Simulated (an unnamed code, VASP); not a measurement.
# ZnSnO3 in two plane-wave programs, part 2 of 2

Wanted: the spread between two codes on one cell, functional and k mesh. The cell is taken from a series of runs on this material, whose earlier steps may have relaxed, scaled, displaced or heated it; both programs get it as it stands.

VASP 6.6.1 and the unnamed code.

So far: The starting structure; VASP: dielectric response, PBE.

**3. The unnamed code: dielectric response, PBE**

Level of this step: the unnamed code beside VASP: Kohn-Sham DFT, plane waves, PBE (unnamed code).

The unnamed code runs on its default PAW (the set named soft_2) files.

The same cell, functional and mesh now go to the unnamed code, which takes its cutoff from its data sets.

Contents of input.yaml:

```yaml
crystal:
  lattice:
    - [2.6754450381, 1.5446689129, 4.7414820938]
    - [-2.6754450381, 1.5446689129, 4.7414820938]
    - [0.0, -3.0893378259, 4.7414820938]
  atoms:
    - { symbol: Sn, position: [0.501844, 0.501844, 0.501844] }
    - { symbol: Sn, position: [0.001844, 0.001844, 0.001844] }
    - { symbol: Zn, position: [0.784072, 0.784072, 0.784072] }
    - { symbol: Zn, position: [0.284072, 0.284072, 0.284072] }
    - { symbol: O, position: [0.392769, 0.107106, 0.712808] }
    - { symbol: O, position: [0.712808, 0.392769, 0.107106] }
    - { symbol: O, position: [0.107106, 0.712808, 0.392769] }
    - { symbol: O, position: [0.212808, 0.607106, 0.892769] }
    - { symbol: O, position: [0.607106, 0.892769, 0.212808] }
    - { symbol: O, position: [0.892769, 0.212808, 0.607106] }
kpoints:
  mp_grid: { grid: [5, 5, 5] }
scf:
  occupations: { method: fixed }
hamiltonian:
  xc: pbe
  pseudopotentials: { kind: paw }
dielectric: {}
```

Launch:

```bash
> dft run input.yaml --threads 4 --pin off --max-ram 8192MiB --backend cpu --events-out ev --progress --plain --runs-dir out
```

Numbers of over 12 decimals in the logs are rounded to 6 here.

Log:

```text
Engine: dft, x86_64-unknown-linux-gnu
Pseudopotentials: kind: paw
Pseudopotential: Sn, paw, valence charge 14, recommended cutoff 420 eV (normal), Sn.paw
Pseudopotential: Zn, paw, valence charge 12, recommended cutoff 420 eV (normal), Zn.paw
Pseudopotential: O, paw, valence charge 6, recommended cutoff 420 eV (normal), O.paw
Functional definition: PBE
  parameter kappa = 0.804
  parameter beta = 0.066725
  exchange = pbe_x(kappa = kappa, mu = beta*pi^2/3)
  correlation = pbe_c(beta = beta)
Crystal: 10 atoms, lattice volume = 117.570 Å³
Basis set: ecut = 420 eV, 2295 PW (Γ), exchange–correlation on 80×80×80 points (8 copies of the dense FFT grid, shifted against one another)
Bands: 54, of which v1, the nominal top of the filled ones, is band 44 counted from 1 (43 counted from 0)
Symmetry: 6 space group operations
k-points: 39 of 125 (irreducible under 2 space group operations, time reversal used)
Non-local potential: Sn, projectors of the file, l = 0: 2, l = 1: 2, l = 2: 2, l = 3: 2
Non-local potential: Zn, projectors of the file, l = 0: 2, l = 1: 2, l = 2: 3, l = 3: 1
Non-local potential: O, projectors of the file, l = 0: 2, l = 1: 2, l = 2: 1
PAW form: soft (Blöchl's): semilocal exchange-correlation on the pseudo side does not see the compensation charge
PAW one-centre angular grid: Sn, 590 points (default); XC on 64 Gauss nodes
PAW one-centre angular grid: Zn, 590 points (default); XC on 64 Gauss nodes
PAW one-centre angular grid: O, 110 points (default); XC on 64 Gauss nodes
Initial density: superposition of atomic densities (neutral atoms: chi_scale 0, normalization atom), corrected by the library's trained network
Initial wavefunctions: pseudopotential atomic-orbital guess
Functional: x = pbe(κ = 0.804, μ = 0.219515), c = pbe(β = 0.066725)
SCF iter   1: F=—  HF=-22091.227178 eV  |F-HF|=—  |Δ(HF+E_count)|=         —  Δρ=1.54e-3  dr2=1.59e-3  ethr=1.77e-3  ⟨swp⟩=5.0  Hψ=7324  notcnv=0  defer=308
preconditioner: auto → Resta (q_TF=auto, 2.600 Å⁻¹)  ε∞=4.8  [insulator: Δε(μ)=1.073 eV  Ē_g=16.518 eV  n_scr=32 (ndim 8)  ℏωp=32.1 eV  f_vac=0.017  ε∞_Penn≈4.8]
SCF iter   2: F=—  HF=-22091.229852 eV  |F-HF|=—  |Δ(HF+E_count)|=   2.67e-3  Δρ=7.11e-4  dr2=3.69e-4  ethr=1.81e-6  ⟨swp⟩=2.1  Hψ=4256  notcnv=0  defer=312
SCF iter   3: F=—  HF=-22091.230160 eV  |F-HF|=—  |Δ(HF+E_count)|=   3.09e-4  Δρ=2.56e-4  dr2=7.66e-5  ethr=4.20e-7  ⟨swp⟩=2.0  Hψ=2909  notcnv=0  defer=312
SCF iter   4: F=—  HF=-22091.230185 eV  |F-HF|=—  |Δ(HF+E_count)|=   2.49e-5  Δρ=1.13e-4  dr2=6.56e-6  ethr=8.71e-8  ⟨swp⟩=2.0  Hψ=3039  notcnv=0  defer=229
SCF iter   5: F=—  HF=-22091.230185 eV  |F-HF|=—  |Δ(HF+E_count)|=   1.12e-7  Δρ=3.51e-5  dr2=1.05e-6  ethr=7.45e-9  ⟨swp⟩=2.0  Hψ=3016  notcnv=0  defer=166
SCF iter   6: F=—  HF=-22091.230186 eV  |F-HF|=—  |Δ(HF+E_count)|=   5.13e-7  Δρ=1.18e-5  dr2=1.27e-7  ethr=1.19e-9  ⟨swp⟩=2.0  Hψ=2989  notcnv=0  defer=166
SCF iter   7: F=—  HF=-22091.230186 eV  |F-HF|=—  |Δ(HF+E_count)|=   8.62e-8  Δρ=3.03e-6  dr2=9.27e-9  ethr=1.44e-10  ⟨swp⟩=2.0  Hψ=3062  notcnv=0  defer=166
SCF iter   8: F=—  HF=-22091.230186 eV  |F-HF|=—  |Δ(HF+E_count)|=   3.82e-9  Δρ=9.48e-7  dr2=1.02e-9  ethr=1.05e-11  ⟨swp⟩=2.0  Hψ=3669  notcnv=0  defer=166
SCF iter   9: F=—  HF=-22091.230186 eV  |F-HF|=—  |Δ(HF+E_count)|=   1.20e-9  Δρ=3.03e-7  dr2=1.53e-10  ethr=1.16e-12  ⟨swp⟩=2.0  Hψ=3028  notcnv=0  defer=166
SCF iter  10: F=-22091.230186 eV  HF=-22091.230186 eV  |F-HF|=3.64e-12  |Δ(HF+E_count)|=  1.16e-10  Δρ=6.63e-8  dr2=6.99e-12  ethr=1.00e-12  ⟨swp⟩=9.3  Hψ=7417  notcnv=0
SCF 1 converged in 10 iterations: F = -22091.230186 eV  dr2 = 6.99e-12
  greatest PAW one-centre occupation: 0.995 electrons in one spin orbital (limit 2), on the Sn atom at site 1 (counted from 0), in its partial waves of l = 2
NSCF: frozen V_eff on 10 k-points
DFPT response loops at Γ: preconditioner auto → Resta (q_TF=auto, 2.600 Å⁻¹)  ε∞=7.5 (no band partly filled); β = 1.00, the filter's whole step (`scf.mixing.beta` (0.50) is not read by the response loops at its default; to damp them type it under 1.00, their step now; it binds the ground state too); Broyden in place of MSR1
── the response to a field inside a basis, on 8×8×8 k-points: an SCF that follows is theirs, and a resumed run solves both again ──
Bands: 45, of which v1, the nominal top of the filled ones, is band 44 counted from 1 (43 counted from 0)
k-points: 60 of 512 (time reversal used)
Initial density: handed on by an earlier stage of this run
Initial wavefunctions: pseudopotential atomic-orbital guess (no wavefunctions were taken with the density)
Eigensolver: Dense (60 Hₖ)
SCF iter   1: F=—  HF=-22090.930750 eV  |F-HF|=—  |Δ(HF+E_count)|=         —  Δρ=7.03e-4  dr2=1.68e-4  ethr=1.00e-1
preconditioner: auto → Resta (q_TF=auto, 2.600 Å⁻¹)  ε∞=7.5  [insulator: Δε(μ)=1.213 eV  Ē_g=12.580 eV  n_scr=32 (ndim 8)  ℏωp=32.1 eV  f_vac=0.017  ε∞_Penn≈7.5]
SCF iter   2: F=—  HF=-22090.930816 eV  |F-HF|=—  |Δ(HF+E_count)|=   6.53e-5  Δρ=3.46e-4  dr2=4.36e-5  ethr=1.90e-7
SCF iter   3: F=—  HF=-22090.930853 eV  |F-HF|=—  |Δ(HF+E_count)|=   3.71e-5  Δρ=1.86e-4  dr2=1.49e-5  ethr=4.96e-8
SCF iter   4: F=—  HF=-22090.930871 eV  |F-HF|=—  |Δ(HF+E_count)|=   1.83e-5  Δρ=4.12e-5  dr2=1.28e-6  ethr=1.70e-8
SCF iter   5: F=—  HF=-22090.930871 eV  |F-HF|=—  |Δ(HF+E_count)|=   1.76e-7  Δρ=1.57e-5  dr2=2.47e-7  ethr=1.45e-9
SCF iter   6: F=-22090.930871 eV  HF=-22090.930871 eV  |F-HF|=4.21e-9  |Δ(HF+E_count)|=   1.91e-7  Δρ=3.73e-6  dr2=2.23e-8  ethr=2.81e-10
SCF 1 converged in 6 iterations: F = -22090.930871 eV  dr2 = 2.23e-8
  greatest PAW one-centre occupation: 0.996 electrons in one spin orbital (limit 2), on the Sn atom at site 0 (counted from 0), in its partial waves of l = 2
DFPT response loops at Γ: preconditioner auto → Resta (q_TF=auto, 2.600 Å⁻¹)  ε∞=7.0 (no band partly filled); β = 1.00, the filter's whole step (`scf.mixing.beta` (0.50) is not read by the response loops at its default; to damp them type it under 1.00, their step now; it binds the ground state too); Broyden in place of MSR1
SCF converged after 10 iterations
Free energy (F): -22091.230186 eV
Harris-Foulkes:  -22091.230186 eV  (|F-HF|=3.64e-12)
Internal energy: -22091.230186 eV  (E = F + TS)
E sigma→0 (E₀):  -22091.230186 eV
Fermi energy:    8.565399 eV
--- Per-component energies (eV) ---
  E_band       = -23.400331
  E_kinetic    = 1687.715809
  E_local      = -6573.072065  (includes V_loc(G=0)·N_el)
  E_nonlocal   = 1471.176457
  E_hartree    = 3007.131111
  E_xc         = -1472.738826
  E_vxc        = -850.937905  (∫ρ·V_xc dr)
  E_paw        = -12910.625945  (= ΣΔE_a)
  E_vpaw       = -1772.558606  (= ΣTr[D̂ρ^β])
  E_aug_tail   = 0.013809  (compensation charges beyond the density's cutoff)
  E_ewald      = -7300.830536
  E_smearing   = -0.000000  (= −TS)
  E_closure    = 0.000000  (closes the sum)
  Σ components = -22091.230186   (vs F -22091.230186, Δ=0.00e0)
--- Band table (eV; the first three rows and the last of 39) ---
  k-point 0: bands = [... 40 lower, 8.0645, 8.0645, 8.5654, 8.5654, 9.6349, 14.1171, 14.5336, 15.9155, ... 6 higher]
  k-point 1: bands = [... 40 lower, 8.0415, 8.1593, 8.3884, 8.5026, 10.7316, 14.2995, 14.3627, 15.5208, ... 6 higher]
  k-point 2: bands = [... 40 lower, 7.8973, 7.9775, 8.3181, 8.3837, 12.2109, 13.4372, 14.4351, 15.1652, ... 6 higher]
  k-point 38: bands = [... 40 lower, 7.8992, 8.1653, 8.2257, 8.3049, 12.8426, 13.1768, 15.3581, 15.4019, ... 6 higher]
--- Dielectric response (ions clamped): 3 representative field directions + reference, inside a basis on a mesh of 512 k-points (Σ response iterations 18) ---
  ε∞ (high-frequency dielectric tensor):
        5.150261     0.000000    -0.000000
        0.000000     5.150261     0.000000
       -0.000000     0.000000     5.018047
  Born effective charges Z* (e; rows j = field, columns β = displacement):
    site 0:
         4.24122    0.34294    0.00000
        -0.34294    4.24122   -0.00000
        -0.00000   -0.00000    4.29870
    site 1:
         4.24122   -0.34294   -0.00000
         0.34294    4.24122   -0.00000
         0.00000   -0.00000    4.29870
    site 2:
         2.45178   -0.05954   -0.00000
         0.05954    2.45178    0.00000
         0.00000    0.00000    2.21811
    site 3:
         2.45178    0.05954    0.00000
        -0.05954    2.45178    0.00000
        -0.00000    0.00000    2.21811
    site 4:
        -2.05246    0.03327   -0.21320
         0.06616   -2.40954   -0.52958
        -0.33605   -0.55429   -2.17227
    site 5:
        -2.27722   -0.19592    0.56523
        -0.16303   -2.18478    0.08016
         0.64806   -0.01388   -2.17227
    site 6:
        -2.36332    0.11332   -0.35203
         0.14621   -2.09867    0.44943
        -0.31201    0.56818   -2.17227
    site 7:
        -2.36332   -0.11332    0.35203
        -0.14621   -2.09867    0.44943
         0.31201    0.56818   -2.17227
    site 8:
        -2.05246   -0.03327    0.21320
        -0.06616   -2.40954   -0.52958
         0.33605   -0.55429   -2.17227
    site 9:
        -2.27722    0.19592   -0.56523
         0.16303   -2.18478    0.08016
        -0.64806   -0.01388   -2.17227
  Z* charge neutrality: 1.874e-2 e pre-enforcement
  solved inside a basis spanned on kpoints, on 8×8×8 k-points, its susceptibility summed on 10×10×10: ε∞ is read to err by 3.3e-2, Z* by 3.0e-2 e (field_mesh: kpoints solves on kpoints); Z* is corrected for what the basis lacks
```

Elapsed: 44 s, on 4 threads of Intel Xeon 6975P-C (Granite Rapids), shared host; peak memory 1.4 GiB.

**4. Side by side**

Known differences besides the potentials themselves: fixed occupations in the unnamed code, narrow Gaussian smearing in VASP; VASP's response is taken on the typed mesh, the unnamed code refines its own for the field response alone; the cutoff is 420 eV in the unnamed code and 520 eV in VASP. Total energies have different zeros and are not compared.

Both answers:

```
quantity  unnamed  VASP  difference
   ε∞ xx    5.15  5.16     -0.14 %
   ε∞ yy    5.15  5.16     -0.14 %
   ε∞ zz    5.02  5.10     -1.54 %
```

**5. Outcome**

```json
{"difference in ε∞ zz (dielectric response, PBE)": "-1.5 %"}
```

The difference in ε∞ zz is -1.5 % (dielectric response, PBE), within the 5 % picked in this series as the mark of a large difference. How closely two codes agree says nothing of how well the functional describes the real material.

[Lines on the potential files, build, host, timing and source positions are cut from VASP's logs without a mark.]

[Logs are printed without paths, hosts, clocks, repeated set-up lines and the standing remarks that a program may print on its own settings, such as how far it seeks lower states.]

[Hosts, paths, dates, database ids (printed as entryN), source tags and the programs' standing remarks are cut or masked in the printed files.]

[VASP runs that did not converge can be left out without a line of their own.]
